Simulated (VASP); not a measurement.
# SiHg (P4/mmm) in VASP: further runs

Runs on SiHg. Level: PBE. Tasks: single point, relaxation of cell and atoms.

Program: VASP 6.6.1. These are calculated values, not measurements. Logs are shortened: lines on timing, memory, paths and dates and some standing lists are left out, and cuts for length are marked.

### Step 1. The cell of the first run

Symmetry: P4/mmm, No. 123, tetragonal system. Conventional cell: a = 3.149 Å, b = 3.149 Å, c = 4.112 Å, α = 90.00°, β = 90.00°, γ = 90.00°. Within 4.2 Å of Si (site symmetry 4/mmm) lie 8 Hg at 3.03 Å and 6 Si at 3.15 to 4.11 Å. Hg (site symmetry 4/mmm) has 8 Si at 3.03 Å and 6 Hg at 3.15 to 4.11 Å within 4.2 Å.

### Step 2. Single point, PBE

The input, INCAR:

```
  PREC = Accurate
  ENCUT = 520
  EDIFF = 1E-7
  ISMEAR = 0
  SIGMA = 0.1
  LREAL = F
  LASPH = T
  NELM = 100
  ALGO = Normal
  ISIF = 2
  LWAVE = F
  LCHARG = F
  GGA = PE
  NBANDS = 15
```

The input, KPOINTS:

```
regular mesh
0
Gamma
  8 8 6
```

The input, POSCAR:

```
SiHg
1.0
    3.1494733197      0.0000000000      0.0000000000
    0.0000000000      3.1494733197      0.0000000000
    0.0000000000      0.0000000000      4.1122106191
Si Hg
1 1
Direct
    0.5000000000      0.5000000000      0.5000000000
    0.0000000000      0.0000000000      0.0000000000
```

Potentials or basis: VASP PAW PBE potentials, release 64 (Si, Hg).

Run with:

```sh
> cat potpaw_PBE.64/Si/POTCAR potpaw_PBE.64/Hg/POTCAR > POTCAR
> mpirun -np 1 vasp_std > vasp.out
```

OUTCAR:

```text
PREC = Accurate
   ENCUT = 520
   EDIFF = 1E-7
   ISMEAR = 0
   LREAL = F
   LASPH = T
   NELM = 100
   ISIF = 2
   GGA = PE

 ion  position               nearest neighbor table
   1  0.500  0.500  0.500-   2 3.03   2 3.03   2 3.03   2 3.03   2 3.03   2 3.03   2 3.03   2 3.03

   2  0.000  0.000  0.000-   1 3.03   1 3.03   1 3.03   1 3.03   1 3.03   1 3.03   1 3.03   1 3.03

  LATTYP: Found a simple tetragonal cell.
 ALAT       =     3.1494733197
 C/A-ratio  =     1.3056819988

  Lattice vectors:

 A1 = (   3.1494733197,   0.0000000000,   0.0000000000)
 A2 = (   0.0000000000,   3.1494733197,   0.0000000000)
 A3 = (   0.0000000000,   0.0000000000,   4.1122106191)

Analysis of symmetry for initial positions (statically):
=====================================================================
 Subroutine PRICEL returns:
 Original cell was already a primitive cell.

 Routine SETGRP: Setting up the symmetry group for a
 simple tetragonal supercell.

 Subroutine GETGRP returns: Found 16 space group operations
 (whereof 16 operations were pure point group operations)
 out of a pool of 16 trial point group operations.

The static configuration has the point symmetry D_4h.

Analysis of symmetry for dynamics (positions and initial velocities):
=====================================================================
 Subroutine PRICEL returns:
 Original cell was already a primitive cell.

 Routine SETGRP: Setting up the symmetry group for a
 simple tetragonal supercell.

 Subroutine GETGRP returns: Found 16 space group operations
 (whereof 16 operations were pure point group operations)
 out of a pool of 16 trial point group operations.

The dynamic configuration has the point symmetry D_4h.

 Subroutine INISYM returns: Found 16 space group operations
 (whereof 16 operations are pure point group operations),
 and found     1 'primitive' translations

----------------------------------------------------------------------------------------

                                     Primitive cell

  volume of cell :      40.7898

  direct lattice vectors                    reciprocal lattice vectors
     3.149473320  0.000000000  0.000000000     0.317513406  0.000000000  0.000000000
     0.000000000  3.149473320  0.000000000     0.000000000  0.317513406  0.000000000
     0.000000000  0.000000000  4.112210619     0.000000000  0.000000000  0.243178206

  length of vectors
     3.149473320  3.149473320  4.112210619     0.317513406  0.317513406  0.243178206

  position of ions in fractional coordinates (direct lattice)
     0.500000000  0.500000000  0.500000000
     0.000000000  0.000000000  0.000000000

  ion indices of the primitive-cell ions
   primitive index   ion index
                 1           1
                 2           2

----------------------------------------------------------------------------------------

 KPOINTS: regular mesh

Automatic generation of k-mesh.
 Grid dimensions read from file:
 generate k-points for:    8    8    6

 Generating k-lattice:

  Cartesian coordinates                     Fractional coordinates (reciprocal lattice)
     0.039689176  0.000000000  0.000000000     0.125000000  0.000000000  0.000000000
     0.000000000  0.039689176  0.000000000     0.000000000  0.125000000  0.000000000
     0.000000000  0.000000000  0.040529701     0.000000000  0.000000000  0.166666667

  Length of vectors
     0.039689176  0.039689176  0.040529701

  Shift w.r.t. Gamma in fractional coordinates (k-lattice)
     0.000000000  0.000000000  0.000000000

 Subroutine IBZKPT returns following result:
 ===========================================

 Found     60 irreducible k-points:

 Following reciprocal coordinates:
            Coordinates               Weight
  0.000000  0.000000  0.000000      1.000000
  0.125000  0.000000  0.000000      4.000000
  0.250000  0.000000  0.000000      4.000000
  0.375000  0.000000  0.000000      4.000000
  0.500000  0.000000  0.000000      2.000000
  0.125000  0.125000  0.000000      4.000000
[... 16 lines left out ...]
  0.375000  0.125000  0.166667     16.000000
  0.500000  0.125000  0.166667      8.000000
 [... further k-points ...]
   k-points           NKPTS =     60   k-points in BZ     NKDIM =     60   number of bands    NBANDS=     15
   number of dos      NEDOS =    301   number of ions     NIONS =      2
   total plane-waves  NPLWV =  18432
   dimension x,y,z NGX =    24 NGY =   24 NGZ =   32
   dimension x,y,z NGXF=    48 NGYF=   48 NGZF=   64
   ions per type =               1   1
   NGX,Y,Z   is equivalent  to a cutoff of  12.67, 12.67, 12.94 a.u.
   NGXF,Y,Z  is equivalent  to a cutoff of  25.34, 25.34, 25.87 a.u.
 SYSTEM =  unknown system
   PREC   = accura    normal or accurate (medium, high low for compatibility)
   ISTART =      0    job   : 0-new  1-cont  2-samecut
   ICHARG =      2    charge: 1-file 2-atom 10-const
   ISPIN  =      1    spin polarized calculation?
   LNONCOLLINEAR =      F non collinear calculations
   LSORBIT =      F    spin-orbit coupling
   LASPH  =      T    aspherical Exc in radial PAW
   ENCUT  =  520.0 eV  38.22 Ry    6.18 a.u.   5.86  5.86  7.65*2*pi/ulx,y,z
   NELM   =    100;   NELMIN=  2; NELMDL= -5     # of ELM steps
   EDIFF  = 0.1E-06   stopping-criterion for ELM
   LREAL  =      F    real-space projection
   EDIFFG = 0.1E-05   stopping-criterion for IOM
   NSW    =      0    number of steps for IOM
   IBRION =     -1    ionic relax: 0-MD 1-quasi-New 2-CG
   NFREE  =      0    steps in history (QN), initial steepest desc. (CG)
   ISIF   =      2    stress and relaxation
   ISYM   =      2    0-nonsym 1-usesym 2-fastsym
   POTIM  = 0.5000    time-step for ionic-motion
   TEBEG  =    0.0;   TEEND  =   0.0 temperature during run
   PSTRESS=    0.0 pullay stress
   NELECT =      16.0000    total number of electrons
   NUPDOWN=      -1.0000    fix difference up-down
   EMIN   =  10.00;   EMAX   =-10.00  energy-range for DOS
   EFERMI =   0.00;   METHOD = LEGACY
   ISMEAR =     0;   SIGMA  =   0.10  broadening in eV -4-tet -1-fermi 0-gaus
   EFERMI_NEDOS =   21; number of points for ismear=-14 and -15
   IALGO  =     38    algorithm
   IMIX   =      4    mixing-type and parameters
     AMIX     =   0.40;   BMIX     =  1.00
     AMIX_MAG =   1.60;   BMIX_MAG =  1.00
  volume/ion in A,a.u.               =      20.39       137.63
  Fermi-wavevector in a.u.,A,eV,Ry     =   1.198389  2.264627 19.539814  1.436136
  Thomas-Fermi vector in A             =   2.334279
   LORBIT       =      0    0 simple, 1 ext, 2 COOP (PROOUT), +10 PAW based schemes
   GGA     = PE    functional components
   LHFCALC =     F    Hartree Fock is set to
   AEXX    =    0.0000 exact exchange contribution
   IVDW    =     0    specifies the selected vdW correction
   LEPSILON=     F    determine dielectric tensor
   LRPA    =     F    only Hartree local field effects (RPA)
 non-spin polarized calculation
 Gauss-broadening in eV      SIGMA  =   0.10
  energy-cutoff  :      520.00
  volume of cell :       40.79
 maximum number of plane-waves:      1128
 NGX is ok and might be reduce to    24
   NGX = 11   NGY = 11   NGZ = 15

 number of electron      15.9999999 magnetization

 Free energy of the ion-electron system (eV)
  ---------------------------------------------------
  ext. energy  EPLUGINS =         0.00000000
  ---------------------------------------------------
  free energy    TOTEN  =        -4.35067193 eV

  energy without entropy =       -4.34710781  energy(sigma->0) =       -4.34888987

 E-fermi :   5.2433     XC(G=0): -10.7755

 val. band max:        5.2176309041   @ k =   0.5000   0.1250   0.1667
 cond. band min:       5.2957654494   @ k =   0.5000   0.3750   0.0000
 fundamental gap:      0.0781345453
 Fermi energy:         5.2432797429

 k-point     1 :       0.0000    0.0000    0.0000
  band No.  band energies     occupation
      1      -6.0255      2.00000
      2      -2.9223      2.00000
      3      -2.7018      2.00000
      4      -1.6646      2.00000
      5      -1.6646      2.00000
      6      -1.3754      2.00000
      7       3.0614      2.00000
      8       4.2684      2.00000
      9       8.0002      0.00000
     10       8.0002      0.00000
     11      11.8527      0.00000
     12      12.3567      0.00000
     13      17.2396      0.00000
     14      18.2507      0.00000
     15      18.2507      0.00000

 k-point     2 :       0.1250    0.0000    0.0000
  band No.  band energies     occupation
      1      -5.7820      2.00000
      2      -2.8427      2.00000
      3      -2.5900      2.00000
      4      -1.8381      2.00000
      5      -1.6515      2.00000
      6      -1.4621      2.00000
      7       3.4509      2.00000
      8       4.0509      2.00000
      9       6.7109      0.00000
     10       8.2479      0.00000
     11      12.1232      0.00000
     12      13.9883      0.00000
     13      15.1586      0.00000
     14      16.7539      0.00000
     15      18.1390      0.00000

 k-point     3 :       0.2500    0.0000    0.0000
  band No.  band energies     occupation
      1      -5.0764      2.00000
      2      -2.7330      2.00000
      3      -2.2420      2.00000
      4      -2.1968      2.00000
      5      -1.6621      2.00000
      6      -1.6195      2.00000
      7       2.7560      2.00000
      8       4.4719      2.00000
      9       6.0158      0.00000
     10       8.9283      0.00000
     11      11.8662      0.00000
     12      12.4567      0.00000
     13      13.9731      0.00000
     14      16.7382      0.00000
     15      17.8517      0.00000
[... 343 lines left out ...]
 k-point    23 :       0.3750    0.1250    0.1667
  band No.  band energies     occupation
      1      -3.7772      2.00000
      2      -2.5942      2.00000
      3      -2.3079      2.00000
      4      -2.1135      2.00000
      5      -1.7347      2.00000
      6      -1.5022      2.00000
      7       1.4260      2.00000
      8       3.8772      2.00000
      9       7.5573      0.00000
     10       8.1004      0.00000
     11       9.6122      0.00000
     12      12.3467      0.00000
     13      14.1886      0.00000
     14      14.9673      0.00000
     15      16.7020      0.00000

 k-point    24 :       0.5000    0.1250    0.1667
  band No.  band energies     occupation
      1      -3.2742      2.00000
      2      -2.6092      2.00000
      3      -2.2853      2.00000
      4      -2.2203      2.00000
      5      -1.7122      2.00000
      6      -1.2260      2.00000
      7       0.5064      2.00000
      8       5.2176      1.28319
      9       5.8047      0.00000
     10       8.7195      0.00000
     11      10.2181      0.00000
     12      10.8572      0.00000
     13      13.7037      0.00000
     14      15.0509      0.00000
     15      17.4291      0.00000

 [... further k-points ...]
[... 5 lines left out ...]
  --------------------------------------------------------------------------------------
  -------------------------------------------------------------------------------------
  Total        0.1177559      0.1177559      0.0511783      0.0000000      0.0000000     -0.0000000
  in kB        4.6253235      4.6253235      2.0102284      0.0000000      0.0000000     -0.0000000
  external PRESSURE =       3.7536251 kB  Pullay stress =       0.0000000 kB

 VOLUME and BASIS-vectors are now :
 -----------------------------------------------------------------------------
  energy-cutoff  :      520.00
  volume of cell :       40.79
      direct lattice vectors                 reciprocal lattice vectors
     3.149473320  0.000000000  0.000000000     0.317513406  0.000000000  0.000000000
     0.000000000  3.149473320  0.000000000     0.000000000  0.317513406  0.000000000
     0.000000000  0.000000000  4.112210619     0.000000000  0.000000000  0.243178206

 POSITION                                       TOTAL-FORCE (eV/Angst)
 -----------------------------------------------------------------------------------
      1.57474      1.57474      2.05611         0.000000      0.000000      0.000000
      0.00000      0.00000      0.00000         0.000000      0.000000      0.000000
 -----------------------------------------------------------------------------------
    total drift:                                0.000000      0.000000      0.000000

  FREE ENERGIE OF THE ION-ELECTRON SYSTEM (eV)
  ---------------------------------------------------
  free  energy   TOTEN  =        -4.3506719319 eV

  energy  without entropy=       -4.3471078128  energy(sigma->0) =       -4.34888987
```

Run time: 16 s. Hardware: 1 thread of Intel Xeon Platinum 8259CL at 2.50GHz (Skylake/Cascade Lake), shared host; peak memory 0.17 GiB.

Results:

* Free energy: -4.3507 eV
* Pressure: 0.4 GPa
* Band gap on the k mesh: zero (bands 8 and 9 overlap by 7.38 eV)

Caveat: spin-orbit coupling is left out, which moves the levels of the heavy elements.

(Continued in part 2 of 2.)

The gap in the log of VASP goes by the Fermi energy; the results here count the filled bands.